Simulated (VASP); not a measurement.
Here is a VASP 6.6.1 calculation.

The input INCAR:

```
  PREC = Accurate
  ENCUT = 520
  EDIFF = 1E-6
  ISMEAR = 0
  SIGMA = 0.1
  LREAL = Auto
  LASPH = True
  NELM = 100
  ALGO = Fast
  ISIF = 2
  LWAVE = False
  LCHARG = False
  GGA = PE
  NBANDS = 73
```

File KPOINTS:

```
Automatic mesh
0
Gamma
  4 5 5
  0.5 0 0
```

POSCAR

```
Ta6MoN8
1.0
    0.0000000000      0.0000000000      5.7955432028
   -2.9501846797     -5.1098697569      0.0000000000
    5.9003693593      0.0000000000      0.0000000000
Mo Ta N
1 6 8
Direct
    0.2500000000      0.1666666667      0.8333333333
    0.2500000000      0.1591393879      0.3295696940
    0.7500000000      0.1568028998      0.3284014499
    0.2500000000      0.6704303060      0.8408606121
    0.7500000000      0.6715985501      0.8431971002
    0.2500000000      0.6704303060      0.3295696940
    0.7500000000      0.6715985501      0.3284014499
    0.0096553768     -0.0066010900      0.4867978200
    0.4903446232     -0.0066010900      0.4867978200
    0.0096553768     -0.0066010900      0.0066010900
    0.4903446232     -0.0066010900      0.0066010900
   -0.0078038119      0.5000000000      0.5000000000
    0.5078038119      0.5000000000      0.5000000000
    0.0096553768      0.5132021800      0.0066010900
    0.4903446232      0.5132021800      0.0066010900
```

Potentials or basis: VASP PAW PBE potentials, release 64 (Mo_sv, Ta_pv, N).

Run with:

```bash
$ cat potpaw_PBE.64/Mo_sv/POTCAR potpaw_PBE.64/Ta_pv/POTCAR potpaw_PBE.64/N/POTCAR > POTCAR
$ mpirun -np 1 vasp_std > vasp.out
```

Q: Estimate the pressure.

A: -8.5 GPa.

Q: Estimate the band gap on the k mesh.

A: None (metal or under the smearing width).

Stress tensor (GPa, compression positive):
```
 -5.86   0.00   0.00
  0.00  -5.86   0.00
  0.00   0.00 -13.75
```

Spin-orbit coupling is left out, which matters for the levels of Ta.

Run time: the PBE single point behind this (15 atoms in its input) needed 7.4 min of wall time on one MPI rank of Intel Xeon Platinum 8488C (Sapphire Rapids). The host was shared with other jobs.
